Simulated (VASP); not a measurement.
# ZnBiF5 (C2/c) in VASP: electric field gradients with r2SCAN

Aim: the electric field gradients of ZnBiF5 with r2SCAN.

All numbers are computed with VASP 6.6.1; they aren't measurements. Logs are shortened: lines on timing, memory, paths and dates and some standing lists are left out, and cuts for length are marked.

## 1. The crystal as given

The structure is monoclinic, space group C2/c (No. 15). The conventional cell has a = 9.366 Å, b = 6.810 Å, c = 8.598 Å, α = 90.00°, β = 117.97°, γ = 90.00°. Around Zn (site symmetry 2) lie 4 F at 1.94 to 2.02 Å. Bi (site symmetry -1) has 6 F at 2.22 to 2.35 Å as nearest neighbours. F (site symmetry 2) is surrounded by 2 Bi at 2.35 Å and 1 Zn at 2.40 Å. F (site symmetry 1) has 1 Zn at 1.94 Å as nearest neighbours. F (site symmetry 1) has 1 Zn at 2.02 Å and 1 Bi at 2.22 Å as nearest neighbours.

The cell comes from a database or a generator and needn't be the stable form of this composition.

## 2. Electric field gradients, r2SCAN

Input file POSCAR:

```
ZnBiF5
1.0
    4.6832320000     -3.4051700000      0.0000000000
    4.6832320000      3.4051700000      0.0000000000
   -4.0318650000      0.0000000000      7.5938280000
Zn Bi F
2 2 10
Direct
    0.4918850000      0.5081150000      0.7500000000
    0.5081150000      0.4918850000      0.2500000000
    0.0000000000      0.0000000000      0.5000000000
    0.0000000000      0.0000000000      0.0000000000
    0.8604210000      0.1395790000      0.2500000000
    0.1395790000      0.8604210000      0.7500000000
    0.3267020000      0.2127230000      0.1469620000
    0.7872770000      0.6732980000      0.3530380000
    0.3353970000      0.7152480000      0.4354280000
    0.2847520000      0.6646030000      0.0645720000
    0.6646030000      0.2847520000      0.5645720000
    0.7152480000      0.3353970000      0.9354280000
    0.2127230000      0.3267020000      0.6469620000
    0.6732980000      0.7872770000      0.8530380000
```

Input file INCAR.step1:

```
SYSTEM = ZnBiF5
  PREC = Accurate
  ENCUT = 520
  ISMEAR = -1
  SIGMA = 0.02
  LREAL = .False.
  LASPH = .True.
  NELM = 100
  NBANDS = 75
  GGA = PE
  ALGO = Normal
  EDIFF = 1E-4
  LWAVE = .True.
  LCHARG = .False.
```

Input file INCAR.step2:

```
SYSTEM = ZnBiF5
  PREC = Accurate
  ENCUT = 520
  EDIFF = 1E-8
  ISMEAR = -1
  SIGMA = 0.02
  LREAL = .False.
  LASPH = .True.
  NELM = 100
  ALGO = Normal
  ISIF = 2
  LWAVE = .False.
  LCHARG = .False.
  METAGGA = R2SCAN
  LMIXTAU = .True.
  LEFG = .True.
  NBANDS = 75
  ISTART = 1
```

Input file KPOINTS:

```
Automatic mesh
0
Gamma
  4 4 3
  0 0 0
```

Potentials or basis: VASP PAW PBE potentials, release 64 (Zn, Bi_d, F).

Launch:

```sh
$ cat potpaw_PBE.64/Zn/POTCAR potpaw_PBE.64/Bi_d/POTCAR potpaw_PBE.64/F/POTCAR > POTCAR
$ cp INCAR.step1 INCAR
$ mpirun -np 1 vasp_std > vasp.out
$ cp INCAR.step2 INCAR
$ mpirun -np 1 vasp_std > vasp.out
```

OUTCAR:

```text
SYSTEM = ZnBiF5
   PREC = Accurate
   ENCUT = 520
   EDIFF = 1E-8
   ISMEAR = -1
   LREAL = .False.
   LASPH = .True.
   NELM = 100
   ISIF = 2
   METAGGA = R2SCAN
   ISTART = 1

 ion  position               nearest neighbor table
   1  0.492  0.508  0.750-  13 1.94  14 1.94  11 2.02  12 2.02   6 2.40
   2  0.508  0.492  0.250-   7 1.94   8 1.94   9 2.02  10 2.02   5 2.40
   3  0.000  0.000  0.500-   9 2.22  11 2.22   8 2.27  13 2.27   5 2.35   6 2.35
   4  0.000  0.000  0.000-  10 2.22  12 2.22   7 2.27  14 2.27   5 2.35   6 2.35
   5  0.860  0.140  0.250-   3 2.35   4 2.35   2 2.40
   6  0.140  0.860  0.750-   3 2.35   4 2.35   1 2.40
   7  0.327  0.213  0.147-   2 1.94   4 2.27
   8  0.787  0.673  0.353-   2 1.94   3 2.27
   9  0.335  0.715  0.435-   2 2.02   3 2.22
  10  0.285  0.665  0.065-   2 2.02   4 2.22
  11  0.665  0.285  0.565-   1 2.02   3 2.22
  12  0.715  0.335  0.935-   1 2.02   4 2.22
  13  0.213  0.327  0.647-   1 1.94   3 2.27
  14  0.673  0.787  0.853-   1 1.94   4 2.27

  LATTYP: Found a base centered monoclinic cell.
 ALAT       =     9.3664640000
 B/A-ratio  =     0.7270982945
 C/A-ratio  =     0.9179344163
 COS(beta)  =    -0.4689414917

  Lattice vectors:

 A1 = (   4.6832320000,  -3.4051700000,   0.0000000000)
 A2 = (   4.6832320000,   3.4051700000,   0.0000000000)
 A3 = (  -4.0318650000,   0.0000000000,   7.5938280000)

Analysis of symmetry for initial positions (statically):
=====================================================================
 Subroutine PRICEL returns:
 Original cell was already a primitive cell.

 Routine SETGRP: Setting up the symmetry group for a
 base centered monoclinic supercell.

 Subroutine GETGRP returns: Found  4 space group operations
 (whereof  2 operations were pure point group operations)
 out of a pool of  4 trial point group operations.

The static configuration has the point symmetry S_2 .
 The point group associated with its full space group is C_2h.

Analysis of symmetry for dynamics (positions and initial velocities):
=====================================================================
 Subroutine PRICEL returns:
 Original cell was already a primitive cell.

 Routine SETGRP: Setting up the symmetry group for a
 base centered monoclinic supercell.

 Subroutine GETGRP returns: Found  4 space group operations
 (whereof  2 operations were pure point group operations)
 out of a pool of  4 trial point group operations.

The dynamic configuration has the point symmetry S_2 .
 The point group associated with its full space group is C_2h.

 Subroutine INISYM returns: Found  4 space group operations
 (whereof  2 operations are pure point group operations),
 and found     1 'primitive' translations

----------------------------------------------------------------------------------------

                                     Primitive cell

  volume of cell :     242.2006

  direct lattice vectors                    reciprocal lattice vectors
     4.683232000 -3.405170000  0.000000000     0.106763876 -0.146835547  0.056685184
     4.683232000  3.405170000  0.000000000     0.106763876  0.146835547  0.056685184
    -4.031865000  0.000000000  7.593828000     0.000000000  0.000000000  0.131685890

  length of vectors
     5.790323367  5.790323367  8.597799665     0.190190465  0.190190465  0.131685890

  position of ions in fractional coordinates (direct lattice)
     0.491885000  0.508115000  0.750000000
     0.508115000  0.491885000  0.250000000
     0.000000000  0.000000000  0.500000000
     0.000000000  0.000000000  0.000000000
     0.860421000  0.139579000  0.250000000
     0.139579000  0.860421000  0.750000000
     0.326702000  0.212723000  0.146962000
     0.787277000  0.673298000  0.353038000
     0.335397000  0.715248000  0.435428000
     0.284752000  0.664603000  0.064572000
     0.664603000  0.284752000  0.564572000
     0.715248000  0.335397000  0.935428000
     0.212723000  0.326702000  0.646962000
     0.673298000  0.787277000  0.853038000

  ion indices of the primitive-cell ions
   primitive index   ion index
                 1           1
                 2           2
                 3           3
                 4           4
                 5           5
                 6           6
                 7           7
[... 80 lines left out ...]
   TEBEG  =    0.0;   TEEND  =   0.0 temperature during run
   PSTRESS=    0.0 pullay stress
   NELECT =     124.0000    total number of electrons
   NUPDOWN=      -1.0000    fix difference up-down
   EMIN   =  10.00;   EMAX   =-10.00  energy-range for DOS
   EFERMI =   0.00;   METHOD = LEGACY
   ISMEAR =    -1;   SIGMA  =   0.02  broadening in eV -4-tet -1-fermi 0-gaus
   EFERMI_NEDOS =   21; number of points for ismear=-14 and -15
   IALGO  =     38    algorithm
   IMIX   =      4    mixing-type and parameters
     AMIX     =   0.40;   BMIX     =  1.00
     AMIX_MAG =   1.60;   BMIX_MAG =  1.00
  volume/ion in A,a.u.               =      17.30       116.75
  Fermi-wavevector in a.u.,A,eV,Ry     =   1.309655  2.474890 23.336670  1.715197
  Thomas-Fermi vector in A             =   2.440239
   LORBIT       =      0    0 simple, 1 ext, 2 COOP (PROOUT), +10 PAW based schemes
   METAGGA = R2SCAN    functional components
   LHFCALC =     F    Hartree Fock is set to
   AEXX    =    0.0000 exact exchange contribution
   IVDW    =     0    specifies the selected vdW correction
   LEPSILON=     F    determine dielectric tensor
   LRPA    =     F    only Hartree local field effects (RPA)
 non-spin polarized calculation
  energy-cutoff  :      520.00
  volume of cell :      242.20
 maximum number of plane-waves:      6546
 NGX is ok and might be reduce to    48
   NGX = 21   NGY = 21   NGZ = 31

 number of electron     124.0000013 magnetization

 Free energy of the ion-electron system (eV)
  ---------------------------------------------------
  ext. energy  EPLUGINS =         0.00000000
  ---------------------------------------------------
  free energy    TOTEN  =      -200.05192907 eV

  energy without entropy =     -200.05192907  energy(sigma->0) =     -200.05192907

 E-fermi :  -0.7334     XC(G=0):  -9.0425

 val. band max:       -1.2042521201   @ k =   0.5000   0.5000   0.0000
 cond. band min:       3.1061250612   @ k =   0.5000  -0.0000   0.0000
 fundamental gap:      4.3103771813
 Fermi energy:        -0.7333790982

 k-point     1 :       0.0000    0.0000    0.0000
  band No.  band energies     occupation
      1     -24.6173      2.00000
      2     -24.3362      2.00000
      3     -24.3200      2.00000
      4     -24.0867      2.00000
      5     -24.0802      2.00000
      6     -24.0781      2.00000
[... 1298 lines left out ...]
     73       9.5245      0.00000
     74       9.6390      0.00000
 [bands above 74 left out]

------------------------ aborting loop because EDIFF is reached ----------------------------------------

  FORCE on cell =-STRESS in cart. coord.  units (eV):
  Direction    XX          YY          ZZ          XY          YZ          ZX
  --------------------------------------------------------------------------------------
  -------------------------------------------------------------------------------------
  Total       -4.7254840     -2.5362404     -4.2309886      0.0000000      0.0000000     -0.5863444
  in kB      -31.2594731    -16.7774432    -27.9883449      0.0000000      0.0000000     -3.8787171
  external PRESSURE =     -25.3417537 kB  Pullay stress =       0.0000000 kB

 VOLUME and BASIS-vectors are now :
 -----------------------------------------------------------------------------
  energy-cutoff  :      520.00
  volume of cell :      242.20
      direct lattice vectors                 reciprocal lattice vectors
     4.683232000 -3.405170000  0.000000000     0.106763876 -0.146835547  0.056685184
     4.683232000  3.405170000  0.000000000     0.106763876  0.146835547  0.056685184
    -4.031865000  0.000000000  7.593828000     0.000000000  0.000000000  0.131685890

 POSITION                                       TOTAL-FORCE (eV/Angst)
 -----------------------------------------------------------------------------------
      1.65933      0.05527      5.69537        -0.000000     -0.121270     -0.000000
      3.67527     -0.05527      1.89846        -0.000000      0.121270     -0.000000
     -2.01593      0.00000      3.79691        -0.000000      0.000000     -0.000000
      0.00000      0.00000      0.00000        -0.000000      0.000000     -0.000000
      3.67527     -2.45459      1.89846        -0.000000      0.009916     -0.000000
      1.65933      2.45459      5.69537        -0.000000     -0.009916     -0.000000
      1.93372     -0.38812      1.11600         0.204112      0.082468      0.135176
      5.41681     -0.38812      2.68091        -0.204112      0.082468     -0.135176
      3.16483      1.29346      3.30657         0.104466     -0.372871     -0.200022
      4.18570      1.29346      0.49035        -0.104466     -0.372871      0.200022
      2.16977     -1.29346      4.28726        -0.104466      0.372871      0.200022
      1.14889     -1.29346      7.10348         0.104466      0.372871     -0.200022
     -0.08221      0.38812      4.91292         0.204112     -0.082468      0.135176
      3.40088      0.38812      6.47782        -0.204112     -0.082468     -0.135176
 -----------------------------------------------------------------------------------
    total drift:                               -0.000000      0.000000     -0.000000

  FREE ENERGIE OF THE ION-ELECTRON SYSTEM (eV)
  ---------------------------------------------------
  free  energy   TOTEN  =      -200.0519290695 eV

  energy  without entropy=     -200.0519290695  energy(sigma->0) =     -200.05192907

 Electric field gradients (V/A^2)
---------------------------------------------------------------------
 ion       V_xx      V_yy      V_zz      V_xy      V_xz      V_yz
---------------------------------------------------------------------
   1     -44.063    28.465    15.598     0.000   -40.467     0.000
   2     -44.063    28.465    15.598    -0.000   -40.467    -0.000
   3      23.618  -120.827    97.209    25.950   -40.947   -73.432
   4      23.618  -120.827    97.209   -25.950   -40.947    73.432
   5     -43.732    16.486    27.247     0.000   -54.857     0.000
   6     -43.732    16.486    27.247    -0.000   -54.857    -0.000
   7      83.902   -61.649   -22.253    -0.645    70.889    -1.372
   8      83.902   -61.649   -22.253     0.645    70.889     1.372
   9     -51.483    55.708    -4.225   -22.598   -23.779    49.722
  10     -51.483    55.708    -4.225    22.598   -23.779   -49.722
  11     -51.483    55.708    -4.225   -22.598   -23.779    49.722
  12     -51.483    55.708    -4.225    22.598   -23.779   -49.722
  13      83.902   -61.649   -22.253     0.645    70.889     1.372
  14      83.902   -61.649   -22.253    -0.645    70.889    -1.372
---------------------------------------------------------------------

 Electric field gradients after diagonalization (V/A^2)
 (convention: |V_zz| > |V_xx| > |V_yy|)
----------------------------------------------------------------------
 ion       V_xx      V_yy      V_zz     asymmetry (V_yy - V_xx)/ V_zz
----------------------------------------------------------------------
   1      36.041    28.465   -64.506       0.117
   2      36.041    28.465   -64.506       0.117
   3     138.713     5.575  -144.287       0.923
   4     138.713     5.575  -144.287       0.923
   5      57.093    16.486   -73.579       0.552
   6      57.093    16.486   -73.579       0.552
   7     -61.870   -57.521   119.390       0.036
   8     -61.870   -57.521   119.390       0.036
   9     -61.420   -29.331    90.751       0.354
  10     -61.420   -29.331    90.751       0.354
  11     -61.420   -29.331    90.751       0.354
  12     -61.420   -29.331    90.751       0.354
  13     -61.870   -57.521   119.390       0.036
  14     -61.870   -57.521   119.390       0.036
----------------------------------------------------------------------

           NMR quadrupolar parameters

 Cq : quadrupolar parameter    Cq=e*Q*V_zz/h
 eta: asymmetry parameters     (V_yy - V_xx)/ V_zz
 Q  : nuclear electric quadrupole moment in mb (millibarn)
----------------------------------------------------------------------
 ion       Cq(MHz)       eta       Q (mb)
----------------------------------------------------------------------
   1      -0.156       0.117       1.000
   2      -0.156       0.117       1.000
   3      -0.349       0.923       1.000
   4      -0.349       0.923       1.000
   5      -0.178       0.552       1.000
   6      -0.178       0.552       1.000
   7       0.289       0.036       1.000
   8       0.289       0.036       1.000
   9       0.219       0.354       1.000
  10       0.219       0.354       1.000
  11       0.219       0.354       1.000
  12       0.219       0.354       1.000
  13       0.289       0.036       1.000
  14       0.289       0.036       1.000
----------------------------------------------------------------------
```

Run time: 31 min. Hardware: 1 thread of AMD EPYC 9R45 (Zen 5), shared host; peak memory 0.52 GiB.

What came out:

```
Free energy            : -200.0519 eV
Pressure               : -2.5 GPa
Largest force          : 0.436 eV/Å
Band gap on the k mesh : 4.31 eV, indirect (least direct gap 4.42 eV)
```

Forces on the atoms (eV/Å):
```
Zn   0.000 -0.121  0.000
Zn   0.000  0.121  0.000
Bi   0.000  0.000  0.000
Bi   0.000  0.000  0.000
F    0.000  0.010  0.000
F    0.000 -0.010  0.000
F    0.204  0.082  0.135
F   -0.204  0.082 -0.135
F    0.104 -0.373 -0.200
F   -0.104 -0.373  0.200
F   -0.104  0.373  0.200
F    0.104  0.373 -0.200
F    0.204 -0.082  0.135
F   -0.204 -0.082 -0.135
```

Electric field gradients, principal values (V/Å²):
```csv
atom,Vxx,Vyy,Vzz
1 Zn,28.465,36.041,-64.506
2 Zn,28.465,36.041,-64.506
3 Bi,5.575,138.713,-144.287
4 Bi,5.575,138.713,-144.287
5 F,16.486,57.093,-73.579
6 F,16.486,57.093,-73.579
7 F,-57.521,-61.870,119.390
8 F,-57.521,-61.870,119.390
9 F,-29.331,-61.420,90.751
10 F,-29.331,-61.420,90.751
11 F,-29.331,-61.420,90.751
12 F,-29.331,-61.420,90.751
13 F,-57.521,-61.870,119.390
14 F,-57.521,-61.870,119.390
```

Caveat: the PAW data sets were made with another functional, which shifts forces and pressure a little; spin-orbit coupling is left out, which as a rule narrows the gap of such compounds by several tenths of an eV; an odd mesh through Γ misses points on the zone boundary, where band edges often lie. r2SCAN opens gaps a little over a GGA but as a rule still falls short of measured ones.
